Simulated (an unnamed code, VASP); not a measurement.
## CuRu: VASP beside the unnamed code

Aim: how closely do two programs agree when they are given the same cell, functional and k mesh? The cell is invented: As first built, before any earlier steps moved the atoms (in the runner's words): it takes the FeRu structure with some of its atoms replaced by other elements, volume scaled by an estimate. It may not be a known or stable phase. The cell is a member of a volume series, scaled by 1.02 from a relaxed one, so a pressure remains.

Calculated with the unnamed code; plane waves, with VASP 6.6.1 beside it; single point at r2SCAN.

### Step 1. The starting structure

The structure is hexagonal, space group P-6m2 (No. 187). Conventional cell: a = 2.634 Å, b = 2.634 Å, c = 4.350 Å, α = 90.00°, β = 90.00°, γ = 120.00°. Nearest to Ru lie 6 Ru at 2.63 Å and 6 Cu at 2.65 Å. Nearest to Cu lie 6 Cu at 2.63 Å and 6 Ru at 2.65 Å. As first built, before any earlier steps moved the atoms (in the runner's words): sites of the FeRu structure (space group 187) filled with other elements, volume scaled by an estimate. Farther neighbours are not listed.

Coordinates:

```xyz
2
Lattice="2.6336 0.0000 0.0000 -1.3168 2.2808 0.0000 0.0000 0.0000 4.3496" Properties=species:S:1:pos:R:3 pbc="T T T"
Ru    1.3168    0.7603    0.0000
Cu    0.0000    0.0000    2.1748
```

### Step 2. VASP: single point, r2SCAN, volume scaled by 1.02

A single point gives forces, pressure and levels at one fixed geometry, so differences don't come from the geometry; what else differs is listed under the comparison.

Lines of VASP's logs that name or quote its potential files are left out.

INCAR

```
SYSTEM = CuRu
PREC = Accurate
ENCUT = 400
EDIFF = 1E-06
NELM = 100
ISMEAR = 0
SIGMA = 0.05
LREAL = .FALSE.
ALGO = Normal
METAGGA = R2SCAN
LASPH = .TRUE.
LORBIT = 11
LWAVE = .FALSE.
LCHARG = .FALSE.
ISIF = 2
```

POSCAR

```
CuRu
1.0
    2.6336043112     -0.0000000115      0.0000000000
   -1.3168016723      2.2807679473      0.0000000000
    0.0000000000      0.0000000000      4.3496255876
Ru Cu
1 1
Direct
    0.6666666700      0.3333333300      0.0000000000
    0.0000000000      0.0000000000      0.5000000000
```

KPOINTS

```
Automatic mesh
0
Gamma
8 8 5
0 0 0
```

The projector-augmented-wave data sets are Ru_pv and Cu (PBE family, release 64).

Command:

```
$ mpirun -np 1 vasp_std
```

Numbers of over 12 decimals in the logs are rounded to 6 here.

What it wrote:

```text
[banner, memory and clock lines left out]
running    1 mpi-ranks, on    1 nodes
 distrk:  each k-point on    1 cores,    1 groups
 distr:  one band on    1 cores,    1 groups

 POSCAR found type information on POSCAR RuCu
 POSCAR found :  2 types and       2 ions
|                                                                             |
|               ----> ADVICE to this user running VASP <----                  |
|                                                                             |
|     You enforced a specific xc type in the INCAR file but a different       |
|     [... a line on the potential file left out ...]
|     I HOPE YOU KNOW WHAT YOU ARE DOING!                                     |
|                                                                             |

 LDA part: xc-table for (None), standard interpolation
 POSCAR, INCAR and KPOINTS ok, starting setup
 FFT: planning ... GRIDC
 FFT: planning ... GRID_SOFT
 FFT: planning ... GRID
 WAVECAR not read
 entering main loop
       N       E                     dE             d eps       ncg     rms          rms(c)
DAV:   1     0.126277411726E+03    0.12628E+03   -0.12914E+04  1072   0.194E+03
DAV:   2    -0.398286423926E+02   -0.16611E+03   -0.16353E+03   992   0.396E+02
DAV:   3    -0.437977810692E+02   -0.39691E+01   -0.39242E+01  1224   0.716E+01
DAV:   4    -0.438653991613E+02   -0.67618E-01   -0.67495E-01  1208   0.790E+00
DAV:   5    -0.438692065884E+02   -0.38074E-02   -0.38070E-02  1464   0.160E+00    0.189E+01
DAV:   6    -0.402887795244E+02    0.35804E+01   -0.92094E+01  1032   0.249E+02    0.133E+01
DAV:   7    -0.356169580925E+02    0.46718E+01   -0.16339E+01  1200   0.897E+01    0.325E+00
DAV:   8    -0.355361597698E+02    0.80798E-01   -0.14926E+00  1304   0.356E+01    0.154E+00
DAV:   9    -0.355476731950E+02   -0.11513E-01   -0.52706E-01  1376   0.206E+01    0.139E+00
DAV:  10    -0.355261411166E+02    0.21532E-01   -0.27335E-01  1224   0.165E+01    0.740E-01
DAV:  11    -0.355200118174E+02    0.61293E-02   -0.60317E-02  1336   0.744E+00    0.195E-01
DAV:  12    -0.355197962157E+02    0.21560E-03   -0.25176E-03  1488   0.104E+00    0.100E-01
DAV:  13    -0.355197002209E+02    0.95995E-04   -0.43582E-04  1472   0.452E-01    0.415E-02
DAV:  14    -0.355196969233E+02    0.32976E-05   -0.20934E-04  1328   0.398E-01    0.237E-02
DAV:  15    -0.355196933472E+02    0.35760E-05   -0.19827E-05  1384   0.854E-02    0.135E-02
DAV:  16    -0.355196915925E+02    0.17547E-05   -0.27245E-06   880   0.404E-02    0.746E-03
DAV:  17    -0.355196910947E+02    0.49778E-06   -0.21510E-06   744   0.375E-02
   1 F= -.35519691E+02 E0= -.35516697E+02  d E =-.598782E-02
```

Parts of OUTCAR (step 2):

```text
ion  position               nearest neighbor table
   1  0.667  0.333  0.000-   2 2.65   2 2.65   2 2.65   2 2.65   2 2.65   2 2.65
   2  0.000  0.000  0.500-   1 2.65   1 2.65   1 2.65   1 2.65   1 2.65   1 2.65

  LATTYP: Found a hexagonal cell.
 ALAT       =     2.6336043112
 C/A-ratio  =     1.6515865991

 Subroutine GETGRP returns: Found 12 space group operations
 (whereof 12 operations were pure point group operations)

The static configuration has the point symmetry D_3h.

 Found     30 irreducible k-points:

   k-points           NKPTS =     30   k-points in BZ     NKDIM =     30   number of bands    NBANDS=     16

   dimension x,y,z NGX =    18 NGY =   18 NGZ =   28
   dimension x,y,z NGXF=    36 NGYF=   36 NGZF=   56

   ENCUT  =  400.0 eV  29.40 Ry    5.42 a.u.   4.29  4.29  7.09*2*pi/ulx,y,z

   NELECT =      25.0000    total number of electrons

 k-points in reciprocal lattice and weights: Automatic mesh
   0.00000000  0.00000000  0.00000000       0.003
   0.12500000  0.00000000  0.00000000       0.019
   0.25000000  0.00000000  0.00000000       0.019
   0.37500000 -0.00000000  0.00000000       0.019
   0.50000000  0.00000000  0.00000000       0.009
   0.12500000  0.12500000  0.00000000       0.019
   0.25000000  0.12500000  0.00000000       0.038
   0.37500000  0.12500000  0.00000000       0.038
   0.25000000  0.25000000  0.00000000       0.019
[...]
0.25000000  0.25000000  0.40000000       0.038
   0.37500000  0.25000000  0.40000000       0.038

 average (electrostatic) potential at core
       1 -74.9497       2 -67.0350

 E-fermi :   9.7616

 k-point     1 :       0.0000    0.0000    0.0000
  band No.  band energies     occupation
    ...
      9       7.2197      2.00000
     10       7.2198      2.00000
     11       7.7490      2.00000
     12       7.7490      2.00000
     13       9.6306      1.99979
     14      10.5099      0.00000
     15      10.5099      0.00000
     16      16.7813      0.00000

 k-point     2 :       0.1250    0.0000    0.0000
  band No.  band energies     occupation
    ...
      9       6.9181      2.00000
     10       7.1402      2.00000
     11       7.5132      2.00000
     12       8.2527      2.00000
     13       8.2552      2.00000
     14      10.4385      0.00000
     15      12.3941      0.00000
     16      16.8490      0.00000

 k-point     3 :       0.2500    0.0000    0.0000
  band No.  band energies     occupation
    ...
      9       6.9490      2.00000
     10       7.2630      2.00000
     11       7.3842      2.00000
     12       8.1097      2.00000
     13       9.6426      1.99924
     14      10.2793      0.00000
     15      14.9104      0.00000
     16      17.1096      0.00000

  Total       -0.7739485     -0.7739483     -0.6693355     -0.0000002     -0.0000000      0.0000000
  in kB      -47.4612475    -47.4612352    -41.0460102     -0.0000098     -0.0000000      0.0000000
  external PRESSURE =     -45.3228309 kB  Pullay stress =       0.0000000 kB

  energy-cutoff  :      400.00
  volume of cell :       26.13
      direct lattice vectors                 reciprocal lattice vectors
     2.633604311 -0.000000012  0.000000000     0.379707763  0.219224327  0.000000000
    -1.316801672  2.280767947  0.000000000     0.000000002  0.438448814  0.000000000
     0.000000000  0.000000000  4.349625588     0.000000000  0.000000000  0.229904846

 POSITION                                       TOTAL-FORCE (eV/Angst)
 -----------------------------------------------------------------------------------
      1.31680      0.76026      0.00000         0.000000     -0.000000      0.000000
      0.00000      0.00000      2.17481        -0.000000      0.000000      0.000000
 -----------------------------------------------------------------------------------
    total drift:                               -0.000016      0.000012      0.000000

  FREE ENERGIE OF THE ION-ELECTRON SYSTEM (eV)
  ---------------------------------------------------
  free  energy   TOTEN  =       -35.5196910947 eV

  energy  without entropy=      -35.5137032720  energy(sigma->0) =      -35.51669718

 total charge
# of ion       s       p       d       tot
------------------------------------------
    1        0.394   6.255   5.990  12.640
    2        0.452   0.426   9.162  10.040
--------------------------------------------------
tot          0.846   6.681  15.152  22.679

[... 3 further parts left out ...]
```

The run ends at a pressure of -4.53 GPa.

### Step 3. The unnamed code: single point, r2SCAN, volume scaled by 1.02

The unnamed code runs on its default PAW (the set named soft_2) files.

The same cell, functional, mesh and smearing now go to the unnamed code, which takes its cutoff from its data sets.

input.yaml

```yaml
crystal:
  lattice:
    - [2.6336043112, -1.15e-08, 0.0]
    - [-1.3168016723, 2.2807679473, 0.0]
    - [0.0, 0.0, 4.3496255876]
  atoms:
    - { symbol: Ru, position: [0.66666667, 0.33333333, 0.0] }
    - { symbol: Cu, position: [0.0, 0.0, 0.5] }
hamiltonian:
  xc: r2scan
  pseudopotentials: { kind: paw }
kpoints:
  mp_grid: { grid: [8, 8, 5] }
scf:
  occupations: { method: gaussian, width: 0.05 }
  n_extra_bands: 4
output:
  forces: true
  stress: true
  eigenvalues: true
```

Command:

```
$ dft run input.yaml --threads 2 --pin off --max-ram 4608MiB --backend cpu --events-out ev --progress --plain --runs-dir out
```

What it wrote:

```text
Warning: the atoms were moved onto the symmetric positions of the space group found under crystal.symmetry.tolerance 1.0e-5 (fractional; no operation is sought that the atoms, as they stand in a round, miss by more than twice it, and no atom is moved by as much as it), and the run uses the moved positions. Before a round's move an operation carried an atom to 1.32e-8 Å from where it should land, the largest such dist [...]
scf.n_extra_bands = 4 over 18 filled bands (N_el = 35.0): the run solves 22 bands
Engine: dft, aarch64-unknown-linux-gnu
Pseudopotentials: kind: paw
Pseudopotential: Ru, paw, valence charge 16, recommended cutoff 500 eV (meta_gga), Ru.paw
Pseudopotential: Cu, paw, valence charge 19, recommended cutoff 500 eV (meta_gga), Cu.paw
Functional definition: r2SCAN
  parameter k0 = 0.174
  parameter k1 = 0.065
  parameter a1 = 4.9479
  exchange = r2scan_x(k0 = k0, k1 = k1, a1 = a1)
  correlation = r2scan_c
Crystal: 2 atoms, lattice volume = 26.127 Å³
Basis set: ecut = 500 eV, 663 PW (Γ), exchange–correlation on 80×80×128 points (64 copies of the dense FFT grid, shifted against one another)
Bands: 22, of which v1, the nominal top of the filled ones, is band 18 counted from 1 (17 counted from 0)
Symmetry: 12 space group operations
Space group: P-6m2 (ITA 187), of the structure as read, at distance tolerance 3.0e-5 Å
k-points: 30 of 320 (time reversal used)
Non-local potential: Ru, projectors of the file, l = 0: 3, l = 1: 2, l = 2: 2, l = 3: 1
Non-local potential: Cu, projectors of the file, l = 0: 3, l = 1: 2, l = 2: 3, l = 3: 1
PAW form: soft (Blöchl's): semilocal exchange-correlation on the pseudo side does not see the compensation charge
PAW frozen core: Ru, regenerated for the run's functional (the file was generated under x = pbe(κ = 0.804, μ = 0.219515), c = pbe(β = 0.066725))
PAW frozen core: Cu, regenerated for the run's functional (the file was generated under x = pbe(κ = 0.804, μ = 0.219515), c = pbe(β = 0.066725))
PAW one-centre angular grid: Ru, 590 points (default); XC on 160 Gauss nodes
PAW one-centre angular grid: Cu, 590 points (default); XC on 160 Gauss nodes
Initial density: superposition of atomic densities (neutral atoms: chi_scale 0, normalization atom), corrected by the library's trained network
Initial wavefunctions: pseudopotential atomic-orbital guess
Functional: x = r2scan, c = r2scan; τ floored in thin density (d = 2e-4 eV/Å³)
SCF iter   1: F=—  HF=-12521.214387 eV  |F-HF|=—  |Δ(HF+E_count)|=         —  Δρ=3.23e-2  dr2=1.84e-1  dr2_τ=8.21e-3  ethr=1.77e-3  ⟨swp⟩=5.4  Hψ=2591  notcnv=0
preconditioner: auto → none  [metal: Δε(μ)=0.009 eV  Ē_g=9.219 eV  σ=0.050 eV  W_gap=0.11  n_scr=8 (ndim 8)  ℏωp=31.7 eV  f_vac=0.000  D(μ)=6.22/eV (n_scr^D=134)  sad-step TF]
SCF iter   2: F=—  HF=-12521.231148 eV  |F-HF|=—  |Δ(HF+E_count)|=   1.68e-2  Δρ=2.85e-2  dr2=1.59e-1  dr2_τ=4.87e-3  ethr=5.25e-4  ⟨swp⟩=2.0  Hψ=1261  notcnv=0  defer=5
SCF iter   3: F=—  HF=-12521.203804 eV  |F-HF|=—  |Δ(HF+E_count)|=   2.73e-2  Δρ=6.33e-3  dr2=5.48e-3  dr2_τ=2.61e-4  ethr=4.54e-4  ⟨swp⟩=2.0  Hψ=1004  notcnv=0  defer=5
SCF iter   4: F=—  HF=-12521.203742 eV  |F-HF|=—  |Δ(HF+E_count)|=   6.21e-5  Δρ=3.49e-3  dr2=3.85e-3  dr2_τ=1.30e-4  ethr=1.57e-5  ⟨swp⟩=2.3  Hψ=1321  notcnv=0  defer=5
SCF iter   5: F=—  HF=-12521.203463 eV  |F-HF|=—  |Δ(HF+E_count)|=   2.79e-4  Δρ=1.58e-3  dr2=4.57e-4  dr2_τ=6.28e-6  ethr=1.10e-5  ⟨swp⟩=1.0  Hψ=663  notcnv=0  defer=5
SCF iter   6: F=—  HF=-12521.203496 eV  |F-HF|=—  |Δ(HF+E_count)|=   3.31e-5  Δρ=6.71e-4  dr2=1.21e-4  dr2_τ=5.70e-6  ethr=1.31e-6  ⟨swp⟩=2.6  Hψ=960  notcnv=0  defer=5
SCF iter   7: F=—  HF=-12521.203490 eV  |F-HF|=—  |Δ(HF+E_count)|=   5.90e-6  Δρ=1.67e-4  dr2=2.89e-6  dr2_τ=1.46e-7  ethr=3.47e-7  ⟨swp⟩=1.1  Hψ=673  notcnv=0  defer=5
SCF iter   8: F=—  HF=-12521.203491 eV  |F-HF|=—  |Δ(HF+E_count)|=   1.30e-6  Δρ=5.33e-5  dr2=4.21e-7  dr2_τ=1.51e-8  ethr=8.24e-9  ⟨swp⟩=2.0  Hψ=995  notcnv=0  defer=5
SCF iter   9: F=—  HF=-12521.203492 eV  |F-HF|=—  |Δ(HF+E_count)|=   1.83e-7  Δρ=2.00e-5  dr2=1.01e-7  dr2_τ=1.59e-9  ethr=2.86e-10  ⟨swp⟩=5.7  Hψ=2869  notcnv=0
SCF iter  10: F=-12521.203492 eV  HF=-12521.203492 eV  |F-HF|=3.67e-10  |Δ(HF+E_count)|=   4.26e-9  Δρ=3.01e-6  dr2=2.01e-9  dr2_τ=2.19e-11  ethr=2.86e-10  ⟨swp⟩=4.1  Hψ=2108  notcnv=0
SCF 1 converged in 10 iterations: F = -12521.203492 eV  dr2 = 2.01e-9
  greatest PAW one-centre occupation: 1.000 electrons in one spin orbital (limit 2), on the Cu atom at site 1 (counted from 0), in its partial waves of l = 0
SCF converged after 10 iterations
Free energy (F): -12521.203492 eV
Harris-Foulkes:  -12521.203492 eV  (|F-HF|=3.67e-10)
Internal energy: -12521.197827 eV  (E = F + TS)
E sigma→0 (E₀):  -12521.200659 eV
Entropy (-TS):   -0.005665 eV (-2.832 meV/atom)
Fermi energy:    19.457605 eV
--- Per-component energies (eV) ---
  E_band       = -458.615546
  E_kinetic    = 813.286529
  E_local      = -5522.511324  (includes V_loc(G=0)·N_el)
  E_nonlocal   = 738.511705
  E_hartree    = 2296.560163
  E_xc         = -267.344000
  E_vxc        = -390.510429  (∫ρ·V_xc dr)
  E_paw        = -5156.413943  (= ΣΔE_a)
  E_vpaw       = -718.212824  (= ΣTr[D̂ρ^β])
  E_aug_tail   = 0.000228  (compensation charges beyond the density's cutoff)
  E_vtau       = 27.697233  (kinetic-family band-sum trace: ∫τ·v_τ [+ j·A + Jᵃ·Aᵃ] dr)
  E_ewald      = -5422.675121
  E_core_change = -0.612064  (= ΣΔE_core)
  E_smearing   = -0.005665  (= −TS)
  E_closure    = 0.000000  (closes the sum)
  Σ components = -12521.203492   (vs F -12521.203492, Δ=0.00e0)
--- Forces (eV/Å), atoms counted from 1 ---
  atom   1  Ru     0.00000000     0.00000000     0.00000000
  atom   2  Cu    -0.00000000    -0.00000000     0.00000000
  max |Σ_I F_I| component: 1.20e-16 eV/Å
--- Stress (GPa, compression-positive) ---
       -4.661101       0.000000       0.000000
        0.000000      -4.661101       0.000000
        0.000000       0.000000      -4.269429
  P = ⅓ Tr σ = -4.5305 GPa (-45.305 kbar)
--- Band table (eV; the first three rows and the last of 30) ---
  k-point 0: bands = [... 14 lower, 16.9362, 17.4416, 17.4416, 19.3011, 20.1972, 20.1972, 26.4691, 36.2977]
  k-point 1: bands = [... 14 lower, 16.8187, 17.6158, 17.6158, 18.0791, 20.1868, 20.1868, 28.1999, 36.2336]
  k-point 2: bands = [... 14 lower, 16.6592, 16.6592, 17.8470, 17.8470, 20.1612, 20.1612, 31.1927, 36.1771]
  k-point 29: bands = [... 14 lower, 17.5264, 17.9247, 18.3544, 19.6452, 23.2168, 25.6618, 27.3906, 28.8520]
```

Elapsed: 2.4 s, on 2 threads of Arm Neoverse V2, shared host; peak memory 0.36 GiB; 4.7 s of CPU time.

The run ends at a pressure of -4.53 GPa.

### Step 4. Differences

Known differences besides the potentials themselves: VASP keeps PBE cores, the unnamed code makes them for the functional; the data sets hold 35 valence electrons in the unnamed code (default PAW (the set named soft_2) files) and 25 in VASP; the cutoff is 500 eV in the unnamed code and 400 eV in VASP. Total energies have different zeros and are not compared.

Compared:

```tsv
quantity	unnamed code	VASP	difference
pressure (GPa)	-4.53	-4.53	0.00
pressure without the unnamed code's Pulay correction (GPa)	-4.63	-4.53	-0.10
```

The unnamed code's pressure holds a Pulay correction of 0.10 GPa; VASP's holds none.

### Step 5. What came out

* difference in pressure (single point, r2SCAN, volume scaled by 1.02): 0.0017 GPa

The difference in pressure is 0.0017 GPa (single point, r2SCAN, volume scaled by 1.02), within the 1 GPa picked in this series as the mark of a large difference. How closely two codes agree says nothing of how well the functional describes the real material.

[Lines on the potential files, build, host, timing and source positions are cut from VASP's logs without a mark.]

[Logs are printed without paths, hosts, clocks, repeated set-up lines and the standing remarks that a program may print on its own settings, such as how far it seeks lower states.]

[Hosts, paths, dates, database ids (printed as entryN), source tags and the programs' standing remarks are cut or masked in the printed files.]
